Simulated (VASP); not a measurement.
# Sc8Pt7 (a cell with a defect) in VASP: notebook

One crystal, Sc8Pt7 (a cell with a defect), is run at these levels: PBE; tasks: single point.

Program: VASP 6.6.1. These are calculated values, not measurements. Logs are shortened: lines on timing, memory, paths and dates and some standing lists are left out, and cuts for length are marked.

## 1. The crystal as given

The cell holds a defect, 15 atoms: a = 6.557 Å, b = 6.557 Å, c = 6.557 Å, α = 90.00°, β = 90.00°, γ = 90.00°.

## 2. Single point, PBE

Input file INCAR:

```
SYSTEM = Sc8Pt7
PREC     = Accurate       ! precision mode
ENCUT    = 520            ! plane-wave cutoff, eV
EDIFF    = 1E-6           ! SCF threshold, eV
ISMEAR   = 1              ! smearing method
SIGMA    = 0.15           ! smearing width, eV
LREAL    = Auto         
LASPH    = .True.         ! aspherical terms in the spheres
NELM     = 100            ! most SCF steps
ALGO     = Fast           ! electronic algorithm
ISIF     = 2              ! what is computed and relaxed
LWAVE    = .False.        ! write WAVECAR
LCHARG   = .False.        ! write CHGCAR
GGA      = PE             ! functional
NBANDS   = 92             ! bands
```

Input file KPOINTS:

```
regular mesh
0
Gamma
  2 2 2
  0 0 0
```

Input file POSCAR:

```
Sc8Pt7
1.0
    6.5570800000      0.0000000000      0.0000000000
    0.0000000000      6.5570800000      0.0000000000
    0.0000000000      0.0000000000      6.5570800000
Pt Sc
7 8
Direct
   -0.0148977899     -0.0005653431      0.0059169630
    0.0050911381      0.0308495550      0.5035375503
    0.0175062680      0.5005441446     -0.0068108060
   -0.0036946324      0.4713495946      0.4948390137
    0.5006954315     -0.2495321088     -0.0008160645
    0.5075879812     -0.0005540576      0.4837400184
    0.4945448279      0.5005310291      0.5158384525
    0.2518773600      0.2505670207      0.2489190310
    0.2526592630      0.2496718051      0.7511585950
    0.2299189578      0.7504648411      0.2704658171
    0.2298968443      0.7522543571      0.7283873309
    0.7493260720      0.2513054591      0.2478008504
    0.7504160388      0.2505795263      0.7503507659
    0.7715977234      0.7485324260      0.2700816522
    0.7719544370      0.7504216816      0.7283844333
```

Potentials or basis: VASP PAW PBE potentials, release 64 (Pt, Sc_sv).

Started as:

```console
cat potpaw_PBE.64/Pt/POTCAR potpaw_PBE.64/Sc_sv/POTCAR > POTCAR
mpirun -np 1 vasp_std > vasp.out
```

OUTCAR:

```text
SYSTEM = Sc8Pt7
   PREC = Accurate
   ENCUT = 520
   EDIFF = 1E-6
   ISMEAR = 1
   LREAL = Auto
   LASPH = .True.
   NELM = 100
   ISIF = 2
   GGA = PE

 ion  position               nearest neighbor table
   1  0.985  0.999  0.006-  12 2.76  14 2.77  13 2.81  15 2.82  10 2.87   8 2.88  11 2.92   9 2.93
                             2 3.27   3 3.28   3 3.29   2 3.30
   2  0.005  0.031  0.504-   9 2.71   8 2.74  13 2.74  11 2.77  12 2.78  10 2.81  15 2.81  14 2.85
                             4 2.89   6 3.27   1 3.27   1 3.30   6 3.30
   3  0.018  0.501  0.993-   9 2.76  11 2.77   8 2.80  10 2.82  13 2.88  15 2.88  14 2.92  12 2.92
                             4 3.28   1 3.28   1 3.29   4 3.30
   4  0.996  0.471  0.495-  12 2.71  13 2.74   8 2.74  14 2.77   9 2.79  15 2.80  10 2.80  11 2.84
                             2 2.89   7 3.28   3 3.28   3 3.30   7 3.30
   5  0.501  0.750  0.999-  11 2.51  14 2.51  10 2.51  15 2.51
   6  0.508  0.999  0.484-  12 2.76  14 2.77   8 2.81  10 2.82  15 2.87  13 2.88  11 2.92   9 2.93
                             2 3.27   7 3.28   7 3.29   2 3.30
   7  0.495  0.501  0.516-   9 2.76  11 2.77  13 2.80  15 2.82   8 2.88  10 2.88  14 2.92  12 2.92
                             4 3.28   6 3.28   6 3.29   4 3.30
   8  0.252  0.251  0.249-   2 2.74   4 2.74   3 2.80   6 2.81   7 2.88   1 2.88  12 3.26   9 3.26
                            10 3.28  10 3.29   9 3.29  12 3.30
   9  0.253  0.250  0.751-   2 2.71   3 2.76   7 2.76   4 2.79   1 2.93   6 2.93  13 3.26   8 3.26
                            11 3.27   8 3.29  13 3.29  11 3.30
  10  0.230  0.750  0.270-   5 2.51   4 2.80   2 2.81   3 2.82   6 2.82   1 2.87   7 2.88  11 3.00
                            14 3.01   8 3.28   8 3.29
  11  0.230  0.752  0.728-   5 2.51   7 2.77   3 2.77   2 2.77   4 2.84   1 2.92   6 2.92  10 3.00
                            15 3.00   9 3.27   9 3.30
  12  0.749  0.251  0.248-   4 2.71   1 2.76   6 2.76   2 2.78   3 2.92   7 2.92   8 3.26  13 3.26
                            14 3.27  13 3.30   8 3.30  14 3.30
  13  0.750  0.251  0.750-   2 2.74   4 2.74   7 2.80   1 2.81   3 2.88   6 2.88  12 3.26   9 3.26
                            15 3.28  15 3.29   9 3.29  12 3.30
  14  0.772  0.749  0.270-   5 2.51   4 2.77   6 2.77   1 2.77   2 2.85   3 2.92   7 2.92  15 3.01
                            10 3.01  12 3.27  12 3.30
  15  0.772  0.750  0.728-   5 2.51   4 2.80   2 2.81   1 2.82   7 2.82   6 2.87   3 2.88  11 3.00
                            14 3.01  13 3.28  13 3.29

  LATTYP: Found a simple cubic cell.
 ALAT       =     6.5570800000

  Lattice vectors:

 A1 = (   6.5570800000,   0.0000000000,   0.0000000000)
 A2 = (   0.0000000000,   6.5570800000,   0.0000000000)
 A3 = (   0.0000000000,   0.0000000000,   6.5570800000)

Analysis of symmetry for initial positions (statically):
=====================================================================
 Subroutine PRICEL returns:
 Original cell was already a primitive cell.

 Routine SETGRP: Setting up the symmetry group for a
 simple cubic supercell.

 Subroutine GETGRP returns: Found  1 space group operations
 (whereof  1 operations were pure point group operations)
 out of a pool of 48 trial point group operations.

The static configuration has the point symmetry C_1 .

Analysis of symmetry for dynamics (positions and initial velocities):
=====================================================================
 Subroutine PRICEL returns:
 Original cell was already a primitive cell.

 Routine SETGRP: Setting up the symmetry group for a
 simple cubic supercell.

 Subroutine GETGRP returns: Found  1 space group operations
 (whereof  1 operations were pure point group operations)
 out of a pool of 48 trial point group operations.

The dynamic configuration has the point symmetry C_1 .

 Subroutine INISYM returns: Found  1 space group operations
 (whereof  1 operations are pure point group operations),
 and found     1 'primitive' translations

----------------------------------------------------------------------------------------

                                     Primitive cell

  volume of cell :     281.9236

  direct lattice vectors                    reciprocal lattice vectors
     6.557080000  0.000000000  0.000000000     0.152506909  0.000000000  0.000000000
     0.000000000  6.557080000  0.000000000     0.000000000  0.152506909  0.000000000
     0.000000000  0.000000000  6.557080000     0.000000000  0.000000000  0.152506909

  length of vectors
[... 57 lines left out ...]

 Subroutine IBZKPT returns following result:
 ===========================================

 Found      8 irreducible k-points:

 Following reciprocal coordinates:
            Coordinates               Weight
  0.000000  0.000000  0.000000      1.000000
  0.500000  0.000000  0.000000      1.000000
  0.000000  0.500000  0.000000      1.000000
  0.000000  0.000000  0.500000      1.000000
  0.500000  0.500000  0.000000      1.000000
  0.000000  0.500000  0.500000      1.000000
  0.500000  0.000000  0.500000      1.000000
  0.500000  0.500000  0.500000      1.000000
   k-points           NKPTS =      8   k-points in BZ     NKDIM =      8   number of bands    NBANDS=     92
   number of dos      NEDOS =    301   number of ions     NIONS =     15
   total plane-waves  NPLWV = 125000
   dimension x,y,z NGX =    50 NGY =   50 NGZ =   50
   dimension x,y,z NGXF=   100 NGYF=  100 NGZF=  100
   ions per type =               7   8
   NGX,Y,Z   is equivalent  to a cutoff of  12.68, 12.68, 12.68 a.u.
   NGXF,Y,Z  is equivalent  to a cutoff of  25.35, 25.35, 25.35 a.u.
 SYSTEM =  Sc8Pt7
   PREC   = accura    normal or accurate (medium, high low for compatibility)
   ISTART =      0    job   : 0-new  1-cont  2-samecut
   ICHARG =      2    charge: 1-file 2-atom 10-const
   ISPIN  =      1    spin polarized calculation?
   LNONCOLLINEAR =      F non collinear calculations
   LSORBIT =      F    spin-orbit coupling
   LASPH  =      T    aspherical Exc in radial PAW
   ENCUT  =  520.0 eV  38.22 Ry    6.18 a.u.  12.19 12.19 12.19*2*pi/ulx,y,z
   NELM   =    100;   NELMIN=  2; NELMDL= -5     # of ELM steps
   EDIFF  = 0.1E-05   stopping-criterion for ELM
   LREAL  =      T    real-space projection
   EDIFFG = 0.1E-04   stopping-criterion for IOM
   NSW    =      0    number of steps for IOM
   IBRION =     -1    ionic relax: 0-MD 1-quasi-New 2-CG
   NFREE  =      0    steps in history (QN), initial steepest desc. (CG)
   ISIF   =      2    stress and relaxation
   ISYM   =      2    0-nonsym 1-usesym 2-fastsym
   POTIM  = 0.5000    time-step for ionic-motion
   TEBEG  =    0.0;   TEEND  =   0.0 temperature during run
   PSTRESS=    0.0 pullay stress
   NELECT =     158.0000    total number of electrons
   NUPDOWN=      -1.0000    fix difference up-down
   EMIN   =  10.00;   EMAX   =-10.00  energy-range for DOS
   EFERMI =   0.00;   METHOD = LEGACY
   ISMEAR =     1;   SIGMA  =   0.15  broadening in eV -4-tet -1-fermi 0-gaus
   EFERMI_NEDOS =   21; number of points for ismear=-14 and -15
   IALGO  =     68    algorithm
   IMIX   =      4    mixing-type and parameters
     AMIX     =   0.40;   BMIX     =  1.00
     AMIX_MAG =   1.60;   BMIX_MAG =  1.00
  volume/ion in A,a.u.               =      18.79       126.83
  Fermi-wavevector in a.u.,A,eV,Ry     =   1.349740  2.550638 24.787059  1.821797
  Thomas-Fermi vector in A             =   2.477302
   LORBIT       =      0    0 simple, 1 ext, 2 COOP (PROOUT), +10 PAW based schemes
   GGA     = PE    functional components
   LHFCALC =     F    Hartree Fock is set to
   AEXX    =    0.0000 exact exchange contribution
   IVDW    =     0    specifies the selected vdW correction
   LEPSILON=     F    determine dielectric tensor
   LRPA    =     F    only Hartree local field effects (RPA)
 non-spin polarized calculation
 RMM-DIIS sequential band-by-band and
 Methfessel and Paxton  Order N= 1 SIGMA  =   0.15
  energy-cutoff  :      520.00
  volume of cell :      281.92
 maximum number of plane-waves:      7660
 NGX is ok and might be reduce to    50
   NGX = 25   NGY = 25   NGZ = 25

 number of electron     157.9999995 magnetization

 Free energy of the ion-electron system (eV)
  ---------------------------------------------------
  ext. energy  EPLUGINS =         0.00000000
  ---------------------------------------------------
  free energy    TOTEN  =      -107.77183547 eV

  energy without entropy =     -107.78252540  energy(sigma->0) =     -107.77539878

 E-fermi :   6.8088     XC(G=0): -11.4577

 val. band max:        6.6989877294   @ k =   0.0000   0.0000   0.0000
 cond. band min:       7.0637928956   @ k =   0.5000   0.0000   0.5000
 fundamental gap:      0.3648051662
 Fermi energy:         6.8088077585

 k-point     1 :       0.0000    0.0000    0.0000
  band No.  band energies     occupation
      1     -42.8559      2.00000
      2     -42.8438      2.00000
      3     -42.8238      2.00000
      4     -42.8130      2.00000
      5     -42.6113      2.00000
      6     -42.5906      2.00000
[... 741 lines left out ...]
     90       8.5797     -0.00000
     91       8.6274     -0.00000
 [bands above 91 left out]

------------------------ aborting loop because EDIFF is reached ----------------------------------------

  FORCE on cell =-STRESS in cart. coord.  units (eV):
  Direction    XX          YY          ZZ          XY          YZ          ZX
  --------------------------------------------------------------------------------------
  -------------------------------------------------------------------------------------
  Total       12.8889436      5.3890649     12.8766786     -0.0770611     -0.0788020     -0.3015766
  in kB       73.2481157     30.6261599     73.1784138     -0.4379398     -0.4478335     -1.7138657
  external PRESSURE =      59.0175631 kB  Pullay stress =       0.0000000 kB

 VOLUME and BASIS-vectors are now :
 -----------------------------------------------------------------------------
  energy-cutoff  :      520.00
  volume of cell :      281.92
      direct lattice vectors                 reciprocal lattice vectors
     6.557080000  0.000000000  0.000000000     0.152506909  0.000000000  0.000000000
     0.000000000  6.557080000  0.000000000     0.000000000  0.152506909  0.000000000
     0.000000000  0.000000000  6.557080000     0.000000000  0.000000000  0.152506909

 POSITION                                       TOTAL-FORCE (eV/Angst)
 -----------------------------------------------------------------------------------
      6.45939      6.55337      0.03880         0.006243      0.001758     -0.010874
      0.03338      0.20228      3.30174        -0.000573      0.002162     -0.000267
      0.11479      3.28211      6.51242        -0.009760      0.003493      0.012367
      6.53285      3.09068      3.24470         0.003263     -0.014613      0.003384
      3.28310      4.92088      6.55173         0.003039     -0.000221     -0.000071
      3.32829      6.55345      3.17192        -0.009849      0.002637      0.008067
      3.24277      3.28202      3.38239         0.010428      0.005464     -0.006572
      1.65158      1.64299      1.63218         0.018011     -0.005143     -0.019041
      1.65671      1.63712      4.92541         0.015341     -0.008387      0.016587
      1.50760      4.92086      1.77347        -0.015774      0.004945      0.019749
      1.50745      4.93259      4.77609        -0.022500      0.007401     -0.023136
      4.91339      1.64783      1.62485        -0.018886     -0.000232     -0.019590
      4.92054      1.64307      4.92011        -0.019128     -0.005253      0.017226
      5.05943      4.90819      1.77095         0.019338      0.001359      0.018078
      5.06177      4.92057      4.77607         0.020807      0.004630     -0.015908
 -----------------------------------------------------------------------------------
    total drift:                                0.009113     -0.004258     -0.004297

  FREE ENERGIE OF THE ION-ELECTRON SYSTEM (eV)
  ---------------------------------------------------
  free  energy   TOTEN  =      -107.7718354743 eV

  energy  without entropy=     -107.7825254018  energy(sigma->0) =     -107.77539878
```

It took 5.7 min on 1 thread of AMD EPYC 9R45 (Zen 5), shared host; peak memory 0.4 GiB.

What came out:

```yaml
Free_energy: -107.7718 eV
Pressure: 5.9 GPa
Largest_force: 0.033 eV/Å
Band_gap_on_the_k_mesh: none (metal or under the smearing width)
```

Forces on the atoms (eV/Å):
```
Pt   0.006  0.002 -0.011
Pt  -0.001  0.002  0.000
Pt  -0.010  0.003  0.012
Pt   0.003 -0.015  0.003
Pt   0.003  0.000  0.000
Pt  -0.010  0.003  0.008
Pt   0.010  0.005 -0.007
Sc   0.018 -0.005 -0.019
Sc   0.015 -0.008  0.017
Sc  -0.016  0.005  0.020
Sc  -0.022  0.007 -0.023
Sc  -0.019  0.000 -0.020
Sc  -0.019 -0.005  0.017
Sc   0.019  0.001  0.018
Sc   0.021  0.005 -0.016
```

Levels at points of the mesh, in eV from the Fermi level:
```csv
k point,band 76,band 77,band 78,band 79,band 80,band 81,band 82,band 83
"(0.00, 0.00, 0.00)",-0.61,-0.53,-0.52,-0.33,-0.11,0.31,0.38,0.74
"(0.50, 0.00, 0.00)",-0.52,-0.46,-0.39,-0.33,-0.31,-0.27,0.40,0.79
"(0.00, 0.50, 0.00)",-0.75,-0.69,-0.58,-0.15,-0.12,-0.11,0.86,0.87
"(0.00, 0.00, 0.50)",-0.52,-0.46,-0.39,-0.33,-0.31,-0.26,0.40,0.79
"(0.50, 0.50, 0.00)",-0.75,-0.69,-0.41,0.45,0.70,0.85,0.91,1.02
"(0.00, 0.50, 0.50)",-0.75,-0.69,-0.41,0.45,0.70,0.85,0.91,1.02
"(0.50, 0.00, 0.50)",-0.65,-0.53,-0.52,0.25,0.51,0.57,1.06,1.12
"(0.50, 0.50, 0.50)",0.57,0.64,0.86,1.17,1.18,1.44,1.47,1.52
```

Caveat: the k mesh is coarse (spacing up to 0.48 Å⁻¹), so the values aren't converged.

## 3. Single point, PBE

Input file INCAR:

```
SYSTEM = Sc8Pt7
ALGO = Fast
EDIFF = 1E-6
ENCUT = 520
GGA = PE
ISIF = 2
ISMEAR = 1
LASPH = .True.
LCHARG = .True.
LELF = .True.
LREAL = Auto
LVHAR = .True.
LWAVE = .False.
NBANDS = 92
NELM = 100
PREC = Accurate
SIGMA = 0.15
```

Input file KPOINTS:

```
k-points
0
Gamma
  2 2 2
  0 0 0
```

Input file POSCAR:

```
Sc8Pt7
1.0
    6.5570800000      0.0000000000      0.0000000000
    0.0000000000      6.5570800000      0.0000000000
    0.0000000000      0.0000000000      6.5570800000
Pt Sc
7 8
Direct
   -0.0125130393     -0.0004398299      0.0054704228
    0.0059618001      0.0306554137      0.5042909344
    0.0158155764      0.4989533451     -0.0065709127
   -0.0042788863      0.4767590147      0.4941644757
    0.5004712463     -0.3637298920     -0.0011378540
    0.5072282174     -0.0004317471      0.4860099312
    0.4949000165      0.4989446522      0.5140522916
    0.2523153599      0.2554002696      0.2492826075
    0.2528137525      0.2546073862      0.7512020595
    0.2350544755      0.7529613792      0.2654703008
    0.2346767159      0.7542579929      0.7330624302
    0.7494244389      0.2559169630      0.2477999353
    0.7508813374      0.2554112501      0.7506844510
    0.7662467135      0.7513199473      0.2646289202
    0.7670601853      0.7529263026      0.7334243291
```

Potentials or basis: VASP PAW PBE potentials, release 64 (Pt, Sc_sv).

Started as:

```console
cat potpaw_PBE.64/Pt/POTCAR potpaw_PBE.64/Sc_sv/POTCAR > POTCAR
mpirun -np 1 vasp_std > vasp.out
```

It took 5.8 min on 1 thread of AMD EPYC 9R45 (Zen 5), shared host; peak memory 0.4 GiB.

Results (log left out):

```yaml
Free_energy: -108.8120 eV
Pressure: 4.7 GPa
Largest_force: 2.136 eV/Å
Band_gap_on_the_k_mesh: none (metal or under the smearing width)
```

Forces in eV/Å, atoms in the order of the input:
```
Pt   0.049  0.112 -0.022
Pt   0.025  0.100  0.021
Pt  -0.049  0.083  0.016
Pt  -0.014  0.213 -0.016
Pt  -0.003 -2.136  0.002
Pt  -0.018  0.113  0.045
Pt   0.018  0.082 -0.049
Sc   0.023  0.175 -0.007
Sc   0.012  0.167  0.014
Sc   0.111  0.185 -0.109
Sc   0.100  0.177  0.102
Sc  -0.019  0.178 -0.018
Sc  -0.007  0.175  0.025
Sc  -0.120  0.191 -0.118
Sc  -0.110  0.185  0.113
```

Stress tensor (GPa, compression positive):
```
 4.77  0.06 -0.13
 0.06  4.53  0.06
-0.13  0.06  4.77
```

Levels at points of the mesh, in eV from the Fermi level:
```tsv
k point	band 74	band 75	band 76	band 77	band 78	band 79	band 80	band 81	band 82	band 83
(0.00, 0.00, 0.00)	-0.93	-0.78	-0.76	-0.66	-0.65	-0.49	0.04	0.36	0.41	0.61
(0.50, 0.00, 0.00)	-0.78	-0.71	-0.65	-0.55	-0.44	-0.41	-0.39	-0.32	0.26	0.40
(0.00, 0.50, 0.00)	-0.94	-0.94	-0.86	-0.70	-0.66	-0.28	-0.27	-0.20	0.19	0.19
(0.00, 0.00, 0.50)	-0.78	-0.71	-0.65	-0.55	-0.44	-0.41	-0.39	-0.32	0.26	0.40
(0.50, 0.50, 0.00)	-0.98	-0.87	-0.78	-0.76	-0.60	0.06	0.56	0.67	0.78	1.08
(0.00, 0.50, 0.50)	-0.98	-0.87	-0.78	-0.76	-0.60	0.06	0.56	0.67	0.78	1.08
(0.50, 0.00, 0.50)	-0.89	-0.89	-0.76	-0.67	-0.67	0.03	0.35	0.39	0.93	1.08
(0.50, 0.50, 0.50)	-2.46	-1.75	0.46	0.60	0.83	0.99	1.20	1.42	1.46	1.48
```

Caveat: the k mesh is coarse (spacing up to 0.48 Å⁻¹), so the values aren't converged. The run has no spin-orbit coupling, so splittings on Pt are missing.

(Continued in part 2 of 2.)
